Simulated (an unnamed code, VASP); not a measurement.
**Cross-check of SnO2 between VASP and the unnamed code**

Wanted: the spread between two codes on one cell, functional and k mesh. The cell is taken from a series of runs on this material, whose earlier steps may have relaxed, scaled, displaced or heated it; both programs get it as it stands.

Calculated with the unnamed code; plane waves, with VASP 6.6.1 beside it; PBEsol.

## (1) The starting structure

It takes space group R-3m (No. 166, trigonal). The conventional cell has a = 3.211 Å, b = 3.211 Å, c = 13.232 Å, α = 90.00°, β = 90.00°, γ = 120.00°. Sn has 6 O at 2.10 Å nearest. O has 3 Sn at 2.10 Å nearest. Farther neighbours and most contacts between anions are not listed.

As a file:

```cif
data_structure
_symmetry_space_group_name_H-M 'R-3m:H'
_symmetry_Int_Tables_number 166
_cell_length_a 3.2109
_cell_length_b 3.2109
_cell_length_c 13.2316
_cell_angle_alpha 90.000
_cell_angle_beta 90.000
_cell_angle_gamma 120.000
_cell_volume 118.14
loop_
_atom_site_label
_atom_site_type_symbol
_atom_site_symmetry_multiplicity
_atom_site_Wyckoff_symbol
_atom_site_fract_x
_atom_site_fract_y
_atom_site_fract_z
_atom_site_occupancy
Sn1 Sn 3 b 0.66667 0.33333 0.83333 1
O1 O 6 c 0.33333 0.66667 0.90810 1
```

## (2) VASP: zone-centre phonons, PBEsol

Second derivatives magnify differences that forces hide, and they need a tight electronic threshold.

Lines of VASP's logs that name or quote its potential files are left out.

Input file INCAR:

```
SYSTEM = SnO2
PREC = Accurate
ENCUT = 600
EDIFF = 1E-08
NELM = 120
ISMEAR = 0
SIGMA = 0.01
LREAL = .FALSE.
ALGO = Normal
GGA = PS
NBANDS = 19
LORBIT = 11
LWAVE = .FALSE.
LCHARG = .FALSE.
ISIF = 2
IBRION = 8
LEPSILON = .TRUE.
LASPH = .TRUE.
GGA_COMPAT = .FALSE.
EFERMI = MIDGAP
KPAR = 2
```

Input file POSCAR:

```
SnO2
1.0
    1.6054585806      0.9269119437      4.4105208028
   -1.6054585806      0.9269119437      4.4105208028
    0.0000000000     -1.8538238874      4.4105208028
Sn O
1 2
Direct
    0.5000000000      0.5000000000      0.5000000000
    0.2414313632      0.2414313632      0.2414313632
    0.7585686368      0.7585686368      0.7585686368
```

Input file KPOINTS:

```
Automatic mesh
0
Gamma
9 9 9
0 0 0
```

The projector-augmented-wave data sets are Sn_d and O (PBE family, release 64).

On the command line:

```console
$ mpirun -np 2 vasp_std
```

Numbers of over 12 decimals in the logs are rounded to 6 here.

Log:

```text
[banner, memory and clock lines left out]
running    2 mpi-ranks, on    1 nodes
 distrk:  each k-point on    1 cores,    2 groups
 distr:  one band on    1 cores,    1 groups

 POSCAR found type information on POSCAR SnO
 POSCAR found :  2 types and       3 ions
|                                                                             |
|               ----> ADVICE to this user running VASP <----                  |
|                                                                             |
|     You enforced a specific xc type in the INCAR file but a different       |
|     [... a line on the potential file left out ...]
|     I HOPE YOU KNOW WHAT YOU ARE DOING!                                     |
|                                                                             |

 LDA part: xc-table for (Slater+PW92), standard interpolation
 POSCAR, INCAR and KPOINTS ok, starting setup
 FFT: planning ... GRIDC
 FFT: planning ... GRID_SOFT
 FFT: planning ... GRID
 WAVECAR not read
 entering main loop
       N       E                     dE             d eps       ncg     rms          rms(c)
DAV:   1     0.272764045923E+03    0.27276E+03   -0.15232E+04  3316   0.225E+03
DAV:   2     0.824169983489E+01   -0.26452E+03   -0.25300E+03  3587   0.535E+02
DAV:   3    -0.210487660791E+02   -0.29290E+02   -0.28956E+02  3683   0.152E+02
DAV:   4    -0.219252948650E+02   -0.87653E+00   -0.87495E+00  3745   0.276E+01
DAV:   5    -0.219411331533E+02   -0.15838E-01   -0.15836E-01  3755   0.391E+00    0.101E+01
DAV:   6    -0.193791349166E+02    0.25620E+01   -0.98489E+00  5022   0.571E+01    0.436E+00
DAV:   7    -0.193572198244E+02    0.21915E-01   -0.55105E-01  3350   0.619E+00    0.209E+00
DAV:   8    -0.193298243345E+02    0.27395E-01   -0.64065E-02  3455   0.272E+00    0.425E-01
DAV:   9    -0.193278041735E+02    0.20202E-02   -0.96216E-03  4861   0.155E+00    0.842E-02
DAV:  10    -0.193282066580E+02   -0.40248E-03   -0.15566E-03  3281   0.338E-01    0.313E-02
DAV:  11    -0.193282219981E+02   -0.15340E-04   -0.31567E-05  4734   0.556E-02    0.195E-02
DAV:  12    -0.193282246531E+02   -0.26550E-05   -0.55117E-06  3323   0.192E-02    0.516E-03
DAV:  13    -0.193282248128E+02   -0.15967E-06   -0.93946E-07  4519   0.103E-02    0.131E-03
DAV:  14    -0.193282247257E+02    0.87051E-07   -0.14720E-07  3421   0.383E-03    0.745E-04
DAV:  15    -0.193282247441E+02   -0.18388E-07   -0.10872E-08  3204   0.944E-04    0.404E-04
DAV:  16    -0.193282247508E+02   -0.67280E-08   -0.44327E-09  2582   0.884E-04
   1 F= -.19328225E+02 E0= -.19328225E+02  d E =0.000000E+00
 Linear response reoptimize wavefunctions to high precision
DAV:   1    -0.193282247521E+02   -0.13292E-08   -0.36391E-10  2011   0.247E-04
DAV:   2    -0.193282247522E+02   -0.35925E-10   -0.12428E-10  1672   0.129E-04
 Linear response G [H, r] |phi>, progress :
  Direction:   1
       N       E                     dE             d eps       ncg     rms
RMM:   1    -0.625972687043E+02   -0.62597E+02    0.84723E+02  4255   0.295E+02
RMM:   2    -0.825887650282E+02   -0.19991E+02   -0.37058E+01  5914   0.553E+01
RMM:   3    -0.830520848499E+02   -0.46332E+00   -0.18322E+00  6436   0.122E+01
RMM:   4    -0.831194193434E+02   -0.67334E-01   -0.18160E-01  6691   0.317E+00
RMM:   5    -0.831214798183E+02   -0.20605E-02   -0.16044E-02  6742   0.954E-01
RMM:   6    -0.831219776228E+02   -0.49780E-03   -0.28915E-03  6856   0.309E-01
RMM:   7    -0.831220048156E+02   -0.27193E-04   -0.29882E-04  6834   0.995E-02
RMM:   8    -0.831220112507E+02   -0.64351E-05   -0.31922E-05  6962   0.332E-02
RMM:   9    -0.831220084096E+02    0.28412E-05    0.57524E-05  6767   0.122E-02
RMM:  10    -0.831220115978E+02   -0.31883E-05    0.20622E-05  6424   0.534E-03
RMM:  11    -0.831220095704E+02    0.20274E-05    0.30812E-05  5825   0.229E-03
RMM:  12    -0.831220132954E+02   -0.37249E-05   -0.16228E-06  5046   0.140E-03
RMM:  13    -0.831220130507E+02    0.24467E-06    0.22176E-06  4097   0.109E-03
RMM:  14    -0.831220129737E+02    0.77045E-07    0.39123E-07  3446   0.983E-04
RMM:  15    -0.831220129371E+02    0.36542E-07    0.12804E-06  3066   0.940E-04
RMM:  16    -0.831220129426E+02   -0.55251E-08    0.14517E-06  2860   0.950E-04
RMM:  17    -0.831220120800E+02    0.86260E-06    0.10233E-05  2764   0.930E-04
 Linear response G [H, r] |phi>, progress :
  Direction:   2
       N       E                     dE             d eps       ncg     rms
RMM:   1    -0.604026264747E+02   -0.60403E+02    0.86535E+02  4227   0.296E+02
RMM:   2    -0.807447881029E+02   -0.20342E+02   -0.36451E+01  5968   0.555E+01
RMM:   3    -0.812430561654E+02   -0.49827E+00   -0.17199E+00  6368   0.120E+01
RMM:   4    -0.813124563358E+02   -0.69400E-01   -0.17819E-01  6724   0.315E+00
RMM:   5    -0.813150433313E+02   -0.25870E-02   -0.18954E-02  6723   0.967E-01
[...]
RMM:   6    -0.416839385062E+00   -0.13169E-03   -0.13336E-05 15772   0.297E-02    0.420E-03
RMM:   7    -0.417027543087E+00   -0.18816E-03   -0.17089E-06 15131   0.969E-03    0.630E-04
RMM:   8    -0.417031767663E+00   -0.42246E-05   -0.14962E-07 16374   0.256E-03    0.303E-04
RMM:   9    -0.417033010587E+00   -0.12429E-05    0.43357E-08 15391   0.888E-04    0.782E-05
RMM:  10    -0.417030886107E+00    0.21245E-05   -0.20091E-07 15190   0.268E-04    0.535E-05
[...]
RMM:  13    -0.263026186113E+00    0.14595E-06    0.97774E-08  3302   0.608E-05    0.516E-06
 change of polarisation eV/A/(eV/A) component  3 :    -0.051    -0.043     0.489
 dielectric tensor                  component  3 :    -0.232    -0.196     3.246
 Linear response DOF=           4
 Linear response progress:
  Degree of freedom:   1/  4
       N       E                     dE             d eps       ncg     rms          rms(c)
RMM:   1    -0.199895421886E+00   -0.19990E+00    0.20428E+00  9870   0.178E+01
RMM:   2    -0.206776605950E+00   -0.68812E-02   -0.16636E-02 13968   0.115E+00    0.894E-02
RMM:   3    -0.206489442448E+00    0.28716E-03   -0.11158E-03 14361   0.258E-01    0.512E-02
RMM:   4    -0.206018408903E+00    0.47103E-03   -0.11191E-04 15077   0.831E-02    0.224E-02
RMM:   5    -0.205909924843E+00    0.10848E-03   -0.14055E-05 15384   0.291E-02    0.843E-03
RMM:   6    -0.205914241170E+00   -0.43163E-05   -0.16878E-06 15496   0.958E-03    0.825E-04
RMM:   7    -0.205921809152E+00   -0.75680E-05    0.24842E-06 15841   0.295E-03    0.203E-04
RMM:   8    -0.205923740846E+00   -0.19317E-05    0.16308E-06 15553   0.117E-03    0.140E-04
RMM:   9    -0.205923256309E+00    0.48454E-06    0.11427E-06 16453   0.496E-04    0.301E-05
RMM:  10    -0.205923131314E+00    0.12500E-06    0.86299E-07 15572   0.249E-04    0.993E-06
RMM:  11    -0.205923148457E+00   -0.17143E-07    0.52236E-07 16848   0.127E-04    0.379E-06
RMM:  12    -0.205923101279E+00    0.47178E-07    0.34066E-07 16034   0.719E-05    0.228E-06
RMM:  13    -0.205923098672E+00    0.26063E-08    0.20531E-07 15233   0.423E-05    0.119E-06
RMM:  14    -0.205923079754E+00    0.18918E-07    0.14148E-07 13553   0.262E-05    0.622E-07
RMM:  15    -0.205923071825E+00    0.79290E-08    0.90189E-08  9410   0.163E-05    0.444E-07
 first order change of Fermi-energy  -0.22495E-05
 force on displaced ion       1 direction 1 : -15.174   0.000  -0.000
 Born effective charge ion    1 direction 1 :   4.442   0.000   0.000
 Linear response progress:
  Degree of freedom:   2/  4
       N       E                     dE             d eps       ncg     rms          rms(c)
RMM:   1    -0.216830264849E+00   -0.21683E+00    0.22489E+00  4084   0.191E+01
RMM:   2    -0.221457743415E+00   -0.46275E-02   -0.19903E-02  5780   0.122E+00    0.131E-01
RMM:   3    -0.220123959407E+00    0.13338E-02   -0.13888E-03  5961   0.302E-01    0.754E-02
RMM:   4    -0.218448015590E+00    0.16759E-02   -0.45357E-04  6020   0.167E-01    0.133E-02
RMM:   5    -0.218415889140E+00    0.32126E-04   -0.17376E-05  6342   0.353E-02    0.870E-03
RMM:   6    -0.218450058296E+00   -0.34169E-04   -0.23898E-06  6014   0.124E-02    0.131E-03
RMM:   7    -0.218451210164E+00   -0.11519E-05   -0.26242E-07  6574   0.343E-03    0.865E-04
RMM:   8    -0.218456664302E+00   -0.54541E-05   -0.18939E-08  6212   0.129E-03    0.197E-04
RMM:   9    -0.218457564109E+00   -0.89981E-06   -0.74493E-08  6493   0.495E-04    0.667E-05
RMM:  10    -0.218457705477E+00   -0.14137E-06   -0.79134E-08  6608   0.147E-04    0.218E-05
RMM:  11    -0.218457907948E+00   -0.20247E-06   -0.15607E-08  6397   0.612E-05    0.636E-06
RMM:  12    -0.218457928731E+00   -0.20784E-07    0.25811E-09  6913   0.213E-05    0.134E-06
RMM:  13    -0.218457924614E+00    0.41171E-08    0.16593E-08  6706   0.815E-06    0.945E-07
 first order change of Fermi-energy   0.23539E-03
 force on displaced ion       1 direction 3 :   0.000  -0.000 -18.134
 Born effective charge ion    1 direction 3 :   0.000   0.000   2.328
 Linear response progress:
  Degree of freedom:   3/  4
       N       E                     dE             d eps       ncg     rms          rms(c)
RMM:   1    -0.370123688061E+00   -0.37012E+00    0.22901E-01 29178   0.409E+00
RMM:   2    -0.355775467371E+00    0.14348E-01   -0.63054E-03 22943   0.105E+00    0.156E-01
RMM:   3    -0.357472094791E+00   -0.16966E-02   -0.11574E-03 25194   0.271E-01    0.823E-02
RMM:   4    -0.358967564057E+00   -0.14955E-02   -0.38668E-04 24530   0.141E-01    0.175E-02
RMM:   5    -0.359005262967E+00   -0.37699E-04   -0.13899E-05 26034   0.298E-02    0.474E-03
RMM:   6    -0.358933429261E+00    0.71834E-04   -0.15953E-06 26542   0.895E-03    0.134E-03
RMM:   7    -0.358942259086E+00   -0.88298E-05   -0.14688E-07 26263   0.254E-03    0.371E-04
RMM:   8    -0.358934551341E+00    0.77077E-05    0.25821E-08 27057   0.102E-03    0.100E-04
RMM:   9    -0.358934624001E+00   -0.72660E-07    0.18917E-07 28154   0.284E-04    0.511E-05
RMM:  10    -0.358935110923E+00   -0.48692E-06    0.53217E-08 27408   0.123E-04    0.748E-06
RMM:  11    -0.358935111696E+00   -0.77301E-09    0.89915E-09 28952   0.364E-05    0.336E-06
 first order change of Fermi-energy  -0.31137E-04
 force on displaced ion       2 direction 1 :  -9.886   0.005  -0.000
 Born effective charge ion    2 direction 1 :  -2.222  -0.001  -0.000
 Linear response progress:
  Degree of freedom:   4/  4
       N       E                     dE             d eps       ncg     rms          rms(c)
RMM:   1    -0.385304896421E+00   -0.38530E+00    0.21090E-01  6516   0.420E+00
RMM:   2    -0.373797254909E+00    0.11508E-01   -0.10308E-02  5611   0.101E+00    0.183E-01
RMM:   3    -0.374817025083E+00   -0.10198E-02   -0.14616E-03  5787   0.284E-01    0.827E-02
RMM:   4    -0.375626768655E+00   -0.80974E-03   -0.20776E-04  5674   0.110E-01    0.387E-02
RMM:   5    -0.376101738307E+00   -0.47497E-03   -0.69541E-05  6034   0.610E-02    0.115E-02
RMM:   6    -0.376128419020E+00   -0.26681E-04   -0.29545E-06  6061   0.145E-02    0.579E-03
RMM:   7    -0.376109244454E+00    0.19175E-04   -0.11103E-06  5657   0.840E-03    0.893E-04
RMM:   8    -0.376112022305E+00   -0.27779E-05    0.37327E-08  6098   0.225E-03    0.417E-04
RMM:   9    -0.376110863211E+00    0.11591E-05   -0.26457E-08  5829   0.931E-04    0.957E-05
RMM:  10    -0.376111046968E+00   -0.18376E-06    0.10994E-08  6218   0.314E-04    0.592E-05
RMM:  11    -0.376110963622E+00    0.83345E-07    0.27697E-09  6232   0.108E-04    0.162E-05
RMM:  12    -0.376110945635E+00    0.17987E-07    0.83514E-10  6331   0.468E-05    0.350E-06
RMM:  13    -0.376110934931E+00    0.10704E-07   -0.47050E-09  6685   0.151E-05    0.208E-06
RMM:  14    -0.376110938478E+00   -0.35470E-08   -0.13715E-09  5990   0.611E-06    0.417E-07
 first order change of Fermi-energy  -0.42931E+00
 force on displaced ion       2 direction 3 :   0.000  -0.000 -11.773
 Born effective charge ion    2 direction 3 :   0.000   0.000  -1.165
 Born effective charges drift removed
 Linear response finished
```

[end of part 1 of 2]

[Lines on the potential files, build, host, timing and source positions are cut from VASP's logs without a mark.]

[Logs are printed without paths, hosts, clocks, repeated set-up lines and the standing remarks that a program may print on its own settings, such as how far it seeks lower states.]

[Hosts, paths, dates, database ids (printed as entryN), source tags and the programs' standing remarks are cut or masked in the printed files.]

[VASP runs that did not converge can be left out without a line of their own.]
